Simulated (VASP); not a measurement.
# HgPt (P4/mmm) in VASP: notebook

The runs below take HgPt through relaxation of shape and atoms at fixed volume, with PBEsol.

All numbers are computed with VASP 6.6.1; they aren't measurements. Logs are shortened: lines on timing, memory, paths and dates and some standing lists are left out, and cuts for length are marked.

### 1 The cell of the first run

It takes space group P4/mmm (No. 123, tetragonal). The conventional cell has a = 2.883 Å, b = 2.883 Å, c = 3.757 Å, α = 90.00°, β = 90.00°, γ = 90.00°. Within 3.8 Å of Hg (site symmetry 4/mmm) lie 8 Pt at 2.77 Å and 6 Hg at 2.88 to 3.76 Å. Within 3.8 Å of Pt (site symmetry 4/mmm) lie 8 Hg at 2.77 Å and 6 Pt at 2.88 to 3.76 Å.

### 2 Relaxation of shape and atoms at fixed volume, PBEsol (15.61 Å³/atom)

INCAR

```
SYSTEM = HgPt
PREC = Accurate
ENCUT = 600
EDIFF = 1E-7
ISMEAR = 0
SIGMA = 0.1
LREAL = .FALSE.
LASPH = .TRUE.
NELM = 100
ALGO = Fast
ISIF = 4
LWAVE = .FALSE.
LCHARG = .FALSE.
GGA = PS
IBRION = 2
NSW = 50
EDIFFG = -0.01
```

KPOINTS

```
Automatic mesh
0
G
  14 14 12
  0 0 0
```

POSCAR

```
HgPt
1.0
    2.8829127323      0.0000000000      0.0000000000
    0.0000000000      2.8829127323      0.0000000000
    0.0000000000      0.0000000000      3.7573343176
Hg Pt
1 1
Direct
    0.0000000000      0.0000000000      0.0000000000
    0.5000000000      0.5000000000      0.5000000000
```

Potentials or basis: VASP PAW PBE potentials, release 64 (Hg, Pt).

Started as:

```
> cat potpaw_PBE.64/Hg/POTCAR potpaw_PBE.64/Pt/POTCAR > POTCAR
> mpirun -np 1 vasp_std > vasp.out
```

OUTCAR:

```text
SYSTEM = HgPt
   PREC = Accurate
   ENCUT = 600
   EDIFF = 1E-7
   ISMEAR = 0
   LREAL = .FALSE.
   LASPH = .TRUE.
   NELM = 100
   ISIF = 4
   GGA = PS
   IBRION = 2
   NSW = 50
   EDIFFG = -0.01

 ion  position               nearest neighbor table
   1  0.000  0.000  0.000-   2 2.77   2 2.77   2 2.77   2 2.77   2 2.77   2 2.77   2 2.77   2 2.77

   2  0.500  0.500  0.500-   1 2.77   1 2.77   1 2.77   1 2.77   1 2.77   1 2.77   1 2.77   1 2.77

  LATTYP: Found a simple tetragonal cell.
 ALAT       =     2.8829127323
 C/A-ratio  =     1.3033118469

  Lattice vectors:

 A1 = (   2.8829127323,   0.0000000000,   0.0000000000)
 A2 = (   0.0000000000,   2.8829127323,   0.0000000000)
 A3 = (   0.0000000000,   0.0000000000,   3.7573343176)

Analysis of symmetry for initial positions (statically):
=====================================================================
 Subroutine PRICEL returns:
 Original cell was already a primitive cell.

 Routine SETGRP: Setting up the symmetry group for a
 simple tetragonal supercell.

 Subroutine GETGRP returns: Found 16 space group operations
 (whereof 16 operations were pure point group operations)
 out of a pool of 16 trial point group operations.

The static configuration has the point symmetry D_4h.

Analysis of symmetry for dynamics (positions and initial velocities):
=====================================================================
 Subroutine PRICEL returns:
 Original cell was already a primitive cell.

 Routine SETGRP: Setting up the symmetry group for a
 simple tetragonal supercell.

 Subroutine GETGRP returns: Found 16 space group operations
 (whereof 16 operations were pure point group operations)
 out of a pool of 16 trial point group operations.

The dynamic configuration has the point symmetry D_4h.

 Subroutine INISYM returns: Found 16 space group operations
 (whereof 16 operations are pure point group operations),
 and found     1 'primitive' translations

----------------------------------------------------------------------------------------

                                     Primitive cell

  volume of cell :      31.2279

  direct lattice vectors                    reciprocal lattice vectors
     2.882912732  0.000000000  0.000000000     0.346871408  0.000000000  0.000000000
     0.000000000  2.882912732  0.000000000     0.000000000  0.346871408  0.000000000
     0.000000000  0.000000000  3.757334318     0.000000000  0.000000000  0.266146133

  length of vectors
     2.882912732  2.882912732  3.757334318     0.346871408  0.346871408  0.266146133

  position of ions in fractional coordinates (direct lattice)
     0.000000000  0.000000000  0.000000000
     0.500000000  0.500000000  0.500000000

  ion indices of the primitive-cell ions
   primitive index   ion index
                 1           1
                 2           2

----------------------------------------------------------------------------------------

 KPOINTS: Automatic mesh

Automatic generation of k-mesh.
 Grid dimensions read from file:
 generate k-points for:   14   14   12

 Generating k-lattice:

  Cartesian coordinates                     Fractional coordinates (reciprocal lattice)
     0.024776529  0.000000000  0.000000000     0.071428571  0.000000000  0.000000000
     0.000000000  0.024776529  0.000000000     0.000000000  0.071428571  0.000000000
     0.000000000  0.000000000  0.022178844     0.000000000  0.000000000  0.083333333

  Length of vectors
     0.024776529  0.024776529  0.022178844

  Shift w.r.t. Gamma in fractional coordinates (k-lattice)
     0.000000000  0.000000000  0.000000000

 Subroutine IBZKPT returns following result:
 ===========================================

 Found    252 irreducible k-points:

 Following reciprocal coordinates:
            Coordinates               Weight
  0.000000  0.000000  0.000000      1.000000
  0.071429  0.000000  0.000000      4.000000
  0.142857  0.000000  0.000000      4.000000
  0.214286  0.000000  0.000000      4.000000
  0.285714  0.000000  0.000000      4.000000
  0.357143  0.000000  0.000000      4.000000
[... 16 lines left out ...]
  0.285714  0.214286  0.000000      8.000000
  0.357143  0.214286  0.000000      8.000000
 [... further k-points ...]
   k-points           NKPTS =    252   k-points in BZ     NKDIM =    252   number of bands    NBANDS=     15
   number of dos      NEDOS =    301   number of ions     NIONS =      2
   total plane-waves  NPLWV =  17280
   dimension x,y,z NGX =    24 NGY =   24 NGZ =   30
   dimension x,y,z NGXF=    48 NGYF=   48 NGZF=   60
   ions per type =               1   1
   NGX,Y,Z   is equivalent  to a cutoff of  13.84, 13.84, 13.27 a.u.
   NGXF,Y,Z  is equivalent  to a cutoff of  27.68, 27.68, 26.55 a.u.
 SYSTEM =  HgPt
   PREC   = accura    normal or accurate (medium, high low for compatibility)
   ISTART =      0    job   : 0-new  1-cont  2-samecut
   ICHARG =      2    charge: 1-file 2-atom 10-const
   ISPIN  =      1    spin polarized calculation?
   LNONCOLLINEAR =      F non collinear calculations
   LSORBIT =      F    spin-orbit coupling
   LASPH  =      T    aspherical Exc in radial PAW
   ENCUT  =  600.0 eV  44.10 Ry    6.64 a.u.   5.76  5.76  7.50*2*pi/ulx,y,z
   NELM   =    100;   NELMIN=  2; NELMDL= -5     # of ELM steps
   EDIFF  = 0.1E-06   stopping-criterion for ELM
   LREAL  =      F    real-space projection
   EDIFFG = -.1E-01   stopping-criterion for IOM
   NSW    =     50    number of steps for IOM
   IBRION =      2    ionic relax: 0-MD 1-quasi-New 2-CG
   NFREE  =      1    steps in history (QN), initial steepest desc. (CG)
   ISIF   =      4    stress and relaxation
   ISYM   =      2    0-nonsym 1-usesym 2-fastsym
   POTIM  = 0.5000    time-step for ionic-motion
   TEBEG  =    0.0;   TEEND  =   0.0 temperature during run
   PSTRESS=    0.0 pullay stress
   NELECT =      22.0000    total number of electrons
   NUPDOWN=      -1.0000    fix difference up-down
   EMIN   =  10.00;   EMAX   =-10.00  energy-range for DOS
   EFERMI =   0.00;   METHOD = LEGACY
   ISMEAR =     0;   SIGMA  =   0.10  broadening in eV -4-tet -1-fermi 0-gaus
   EFERMI_NEDOS =   21; number of points for ismear=-14 and -15
   IALGO  =     68    algorithm
   IMIX   =      4    mixing-type and parameters
     AMIX     =   0.40;   BMIX     =  1.00
     AMIX_MAG =   1.60;   BMIX_MAG =  1.00
  volume/ion in A,a.u.               =      15.61       105.37
  Fermi-wavevector in a.u.,A,eV,Ry     =   1.456693  2.752751 28.870954  2.121955
  Thomas-Fermi vector in A             =   2.573582
   LORBIT       =      0    0 simple, 1 ext, 2 COOP (PROOUT), +10 PAW based schemes
   GGA     = PS    functional components
   LHFCALC =     F    Hartree Fock is set to
   AEXX    =    0.0000 exact exchange contribution
   IVDW    =     0    specifies the selected vdW correction
   LEPSILON=     F    determine dielectric tensor
   LRPA    =     F    only Hartree local field effects (RPA)
 conjugate gradient relaxation of ions
 non-spin polarized calculation
 RMM-DIIS sequential band-by-band and
 Gauss-broadening in eV      SIGMA  =   0.10
  energy-cutoff  :      600.00
  volume of cell :       31.23
 maximum number of plane-waves:      1060
 NGX is ok and might be reduce to    24
   NGX = 11   NGY = 11   NGZ = 15

--------------------------------------- Ionic step        1  -------------------------------------------

 number of electron      22.0000005 magnetization

 Free energy of the ion-electron system (eV)
  ---------------------------------------------------
  ext. energy  EPLUGINS =         0.00000000
  ---------------------------------------------------
  free energy    TOTEN  =        -7.31456027 eV

  energy without entropy =       -7.31232150  energy(sigma->0) =       -7.31344089

------------------------ aborting loop because EDIFF is reached ----------------------------------------

  FORCE on cell =-STRESS in cart. coord.  units (eV):
  Direction    XX          YY          ZZ          XY          YZ          ZX
  --------------------------------------------------------------------------------------
  -------------------------------------------------------------------------------------
  Total        4.6329809      4.6329809      4.7460811      0.0000000     -0.0000000      0.0000000
  in kB      237.6994973    237.6994973    243.5022099      0.0000000     -0.0000000      0.0000000
  external PRESSURE =     239.6337348 kB  Pullay stress =       0.0000000 kB
[... 93 lines left out ...]
  energy  without entropy=       -7.3124811474  energy(sigma->0) =       -7.31366159

--------------------------------------- Ionic step        4  -------------------------------------------

 number of electron      22.0000005 magnetization

 Free energy of the ion-electron system (eV)
  ---------------------------------------------------
  ext. energy  EPLUGINS =         0.00000000
  ---------------------------------------------------
  free energy    TOTEN  =        -7.31486886 eV

  energy without entropy =       -7.31255422  energy(sigma->0) =       -7.31371154

 E-fermi :   8.4964     XC(G=0): -13.4074

 val. band max:        8.4580398539   @ k =   0.5000   0.2857   0.1667
 cond. band min:       8.5136660688   @ k =   0.2857   0.1429   0.4167
 fundamental gap:      0.0556262150
 Fermi energy:         8.4964097593

 k-point     1 :       0.0000    0.0000    0.0000
  band No.  band energies     occupation
      1      -3.1070      2.00000
      2      -1.0009      2.00000
      3      -0.8261      2.00000
      4       1.0518      2.00000
      5       1.0518      2.00000
      6       1.8794      2.00000
      7       4.0207      2.00000
      8       5.1525      2.00000
      9       7.2756      2.00000
     10       7.2756      2.00000
     11       7.5789      2.00000
     12       9.5861      0.00000
     13      15.7042      0.00000
     14      17.3156      0.00000
     15      17.3156      0.00000
[... 397 lines left out ...]
 k-point    24 :       0.3571    0.2143    0.0000
  band No.  band energies     occupation
      1      -0.4536      2.00000
      2       0.0233      2.00000
      3       0.1457      2.00000
      4       0.5527      2.00000
      5       0.5708      2.00000
      6       2.1002      2.00000
      7       5.0700      2.00000
      8       5.1762      2.00000
      9       5.4824      2.00000
     10       6.4784      2.00000
     11       6.8616      2.00000
     12      10.8632      0.00000
     13      15.3442      0.00000
     14      16.5883      0.00000
     15      18.9680      0.00000

 [... further k-points ...]

------------------------ aborting loop because EDIFF is reached ----------------------------------------

  FORCE on cell =-STRESS in cart. coord.  units (eV):
  Direction    XX          YY          ZZ          XY          YZ          ZX
  --------------------------------------------------------------------------------------
  -------------------------------------------------------------------------------------
  Total        4.6642560      4.6642560      4.6635900      0.0000000      0.0000000      0.0000000
  in kB      239.3040935    239.3040935    239.2699226      0.0000000      0.0000000      0.0000000
  external PRESSURE =     239.2927032 kB  Pullay stress =       0.0000000 kB
[... 17 lines left out ...]
  FREE ENERGIE OF THE ION-ELECTRON SYSTEM (eV)
  ---------------------------------------------------
  free  energy   TOTEN  =        -7.3148688603 eV

  energy  without entropy=       -7.3125542213  energy(sigma->0) =       -7.31371154

 reached required accuracy - stopping structural energy minimisation
```

Wall time 2.3 min (1 thread of AMD EPYC 9R45 (Zen 5), shared host); peak memory 0.25 GiB.

What came out:

* Free energy: -7.3149 eV
* Energy gained by relaxing: 0.2 meV/atom
* Ionic steps: 4
* Pressure after relaxing: 23.9 GPa
* Band gap on the k mesh: zero (bands 11 and 12 overlap by 4.11 eV)

The path:
| step | energy change (eV) | largest force (eV/Å) | pressure (GPa) | volume (Å³) |
| --- | --- | --- | --- | --- |
| 1 | 0.0000 | 0.0000 | 23.96 | 31.23 |
| 2 | -0.0002 | 0.0000 | 23.95 | 31.23 |
| 3 | -0.0003 | 0.0000 | 23.92 | 31.23 |
| 4 | -0.0003 | 0.0000 | 23.93 | 31.23 |

Final structure:
```xyz
2
Lattice="2.8751 0.0000 0.0000 0.0000 2.8751 0.0000 0.0000 0.0000 3.7778" Properties=species:S:1:pos:R:3 pbc="T T T"
Hg    0.0000    0.0000    0.0000
Pt    1.4375    1.4375    1.8889
```

Caveat: the PAW data sets were made with another functional, which shifts forces and pressure a little; spin-orbit coupling is left out, which moves the levels of the heavy elements.

### 3 Relaxation of shape and atoms at fixed volume, PBEsol (16.13 Å³/atom)

This run uses another cell than the first one, of 16.13 Å³/atom.

INCAR

```
ALGO = Fast
EDIFF = 1E-6
EDIFFG = -0.01
ENCUT = 600
GGA = PS
IBRION = 2
ISIF = 4
ISMEAR = 0
LASPH = True
LCHARG = False
LREAL = False
LWAVE = False
NELM = 100
NSW = 50
PREC = Accurate
SIGMA = 0.1
```

KPOINTS

```
k-points
0
Gamma
  14 14 12
```

POSCAR

```
HgPt
1.0
    2.9163306661      0.0000000000      0.0000000000
    0.0000000000      2.9163306661      0.0000000000
    0.0000000000      0.0000000000      3.7927635067
Hg Pt
1 1
Direct
    0.0000000000      0.0000000000      0.0000000000
    0.5000000000      0.5000000000      0.5000000000
```

Potentials or basis: VASP PAW PBE potentials, release 64 (Hg, Pt).

Started as:

```
> cat potpaw_PBE.64/Hg/POTCAR potpaw_PBE.64/Pt/POTCAR > POTCAR
> mpirun -np 1 vasp_std > vasp.out
```

OUTCAR:

```text
EDIFF = 1E-6
   EDIFFG = -0.01
   ENCUT = 600
   GGA = PS
   IBRION = 2
   ISIF = 4
   ISMEAR = 0
   LASPH = True
   LREAL = False
   NELM = 100
   NSW = 50
   PREC = Accurate

 ion  position               nearest neighbor table
   1  0.000  0.000  0.000-   2 2.80   2 2.80   2 2.80   2 2.80   2 2.80   2 2.80   2 2.80   2 2.80

   2  0.500  0.500  0.500-   1 2.80   1 2.80   1 2.80   1 2.80   1 2.80   1 2.80   1 2.80   1 2.80

  LATTYP: Found a simple tetragonal cell.
 ALAT       =     2.9163306661
 C/A-ratio  =     1.3005258803

  Lattice vectors:

 A1 = (   2.9163306661,   0.0000000000,   0.0000000000)
 A2 = (   0.0000000000,   2.9163306661,   0.0000000000)
 A3 = (   0.0000000000,   0.0000000000,   3.7927635067)

Analysis of symmetry for initial positions (statically):
[... 273 lines left out ...]
      7       3.7201      2.00000
      8       4.7614      2.00000
      9       6.7961      2.00000
     10       6.7961      2.00000
     11       7.1031      2.00000
     12       9.1637      0.00000
     13      14.8875      0.00000
     14      16.7176      0.00000
[... 401 lines left out ...]
      2      -0.2428      2.00000
      3      -0.1156      2.00000
      4       0.2491      2.00000
      5       0.2733      2.00000
      6       1.7574      2.00000
      7       4.7183      2.00000
      8       4.8124      2.00000
      9       5.0891      2.00000
     10       6.0609      2.00000
     11       6.3983      2.00000
     12      10.2727      0.00000
     13      14.6514      0.00000
     14      15.9197      0.00000
     15      18.2437      0.00000

 [... further k-points ...]

------------------------ aborting loop because EDIFF is reached ----------------------------------------

  FORCE on cell =-STRESS in cart. coord.  units (eV):
  Direction    XX          YY          ZZ          XY          YZ          ZX
  --------------------------------------------------------------------------------------
  -------------------------------------------------------------------------------------
  Total        2.9933199      2.9933199      2.9741387      0.0000000      0.0000000      0.0000000
  in kB      148.6737917    148.6737917    147.7210905      0.0000000      0.0000000      0.0000000
  external PRESSURE =     148.3562247 kB  Pullay stress =       0.0000000 kB
[... 17 lines left out ...]
  FREE ENERGIE OF THE ION-ELECTRON SYSTEM (eV)
  ---------------------------------------------------
  free  energy   TOTEN  =        -7.4386406835 eV

  energy  without entropy=       -7.4361679100  energy(sigma->0) =       -7.43740430

 reached required accuracy - stopping structural energy minimisation
```

Wall time 92 s (1 thread of AMD EPYC 9R45 (Zen 5), shared host); peak memory 0.26 GiB.

What came out:

```yaml
Free_energy: -7.4386 eV
Energy_gained_by_relaxing: 0.1 meV/atom
Ionic_steps: 3
Pressure_after_relaxing: 14.8 GPa
Band_gap_on_the_k_mesh: zero (bands 11 and 12 overlap by 3.99 eV)
```

Stress tensor (GPa, compression positive):
```
14.87  0.00  0.00
 0.00 14.87  0.00
 0.00  0.00 14.77
```

Step by step:
| step | energy change (eV) | largest force (eV/Å) | pressure (GPa) | volume (Å³) |
| --- | --- | --- | --- | --- |
| 1 | 0.0000 | 0.0000 | 14.80 | 32.26 |
| 2 | -0.0002 | 0.0000 | 14.85 | 32.26 |
| 3 | -0.0003 | 0.0000 | 14.84 | 32.26 |

Final structure:
```cif
data_structure
_symmetry_space_group_name_H-M 'P 1'
_symmetry_Int_Tables_number 1
_cell_length_a 2.9070
_cell_length_b 2.9070
_cell_length_c 3.8171
_cell_angle_alpha 90.000
_cell_angle_beta 90.000
_cell_angle_gamma 90.000
_cell_volume 32.26
loop_
_atom_site_label
_atom_site_type_symbol
_atom_site_fract_x
_atom_site_fract_y
_atom_site_fract_z
_atom_site_occupancy
Hg1 Hg 0.00000 0.00000 0.00000 1
Pt1 Pt 0.50000 0.50000 0.50000 1
```

Caveat: the PAW data sets were made with another functional, which shifts forces and pressure a little; spin-orbit coupling is left out, which moves the levels of the heavy elements.

### 4 Relaxation of shape and atoms at fixed volume, PBEsol (16.64 Å³/atom)

This run uses another cell than the first one, of 16.64 Å³/atom.

INCAR

```
SYSTEM = HgPt
  ALGO = Fast
  EDIFF = 1E-6
  EDIFFG = -0.01
  ENCUT = 600
  GGA = PS
  IBRION = 2
  ISIF = 4
  ISMEAR = 0
  LASPH = .True.
  LCHARG = .False.
  LREAL = .False.
  LWAVE = .False.
  NELM = 60
  NSW = 50
  PREC = Accurate
  SIGMA = 0.1
```

KPOINTS

```
k-points
0
Gamma
  14 14 12
  0 0 0
```

POSCAR

```
HgPt
1.0
    2.9470311397      0.0000000000      0.0000000000
    0.0000000000      2.9470311397      0.0000000000
    0.0000000000      0.0000000000      3.8326902671
Hg Pt
1 1
Direct
    0.0000000000      0.0000000000      0.0000000000
    0.5000000000      0.5000000000      0.5000000000
```

Started as:

```
> cat potpaw_PBE.64/Hg/POTCAR potpaw_PBE.64/Pt/POTCAR > POTCAR
> mpirun -np 1 vasp_std > vasp.out
```

Wall time 89 s (1 thread of AMD EPYC 9R45 (Zen 5), shared host); peak memory 0.26 GiB.

The run converged. Its results:

```yaml
Free_energy: -7.5094 eV
Energy_gained_by_relaxing: 0.1 meV/atom
Ionic_steps: 3
Pressure_after_relaxing: 7.4 GPa
Band_gap_on_the_k_mesh: zero (bands 11 and 12 overlap by 3.91 eV)
```

The path:
| step | energy change (eV) | largest force (eV/Å) | pressure (GPa) | volume (Å³) |
| --- | --- | --- | --- | --- |
| 1 | 0.0000 | 0.0000 | 7.33 | 33.29 |
| 2 | -0.0001 | 0.0000 | 7.38 | 33.29 |
| 3 | -0.0002 | 0.0000 | 7.37 | 33.29 |

Final structure:
```
CELL_PARAMETERS angstrom
2.93985 0.00000 0.00000
0.00000 2.93985 0.00000
0.00000 0.00000 3.85145
ATOMIC_POSITIONS crystal
Hg 0.00000 0.00000 0.00000
Pt 0.50000 0.50000 0.50000
```

Levels at points of the mesh, in eV from the Fermi level:
```
           k point  band 7  band 8  band 9  band 10  band 11  band 12  band 13  band 14  band 15
(0.00, 0.00, 0.00)   -4.06   -3.11   -1.16    -1.16    -0.85     1.28     6.64     8.63     8.63
(0.50, 0.00, 0.00)   -4.18   -3.98   -3.45    -2.42    -1.72     0.92     8.65     9.78    10.18
(0.50, 0.50, 0.00)   -1.55   -1.55   -1.43    -0.17    -0.17     0.07     4.24     5.55     9.31
(0.00, 0.00, 0.50)   -6.34   -4.56   -2.51    -2.23    -2.23    -1.02    13.85    13.85    14.40
(0.50, 0.00, 0.50)   -3.66   -2.04   -1.57    -1.33    -1.16    -1.06     2.72     3.26    13.52
(0.50, 0.50, 0.50)   -4.57   -4.57   -1.74     0.07     1.85     5.36     6.02     6.02     6.06
```

Caveat: the PAW data sets were made with another functional, which shifts forces and pressure a little; spin-orbit coupling is left out, which moves the levels of the heavy elements.

[end of part 1 of 2]

The gap in the log of VASP goes by the Fermi energy; the results here count the filled bands.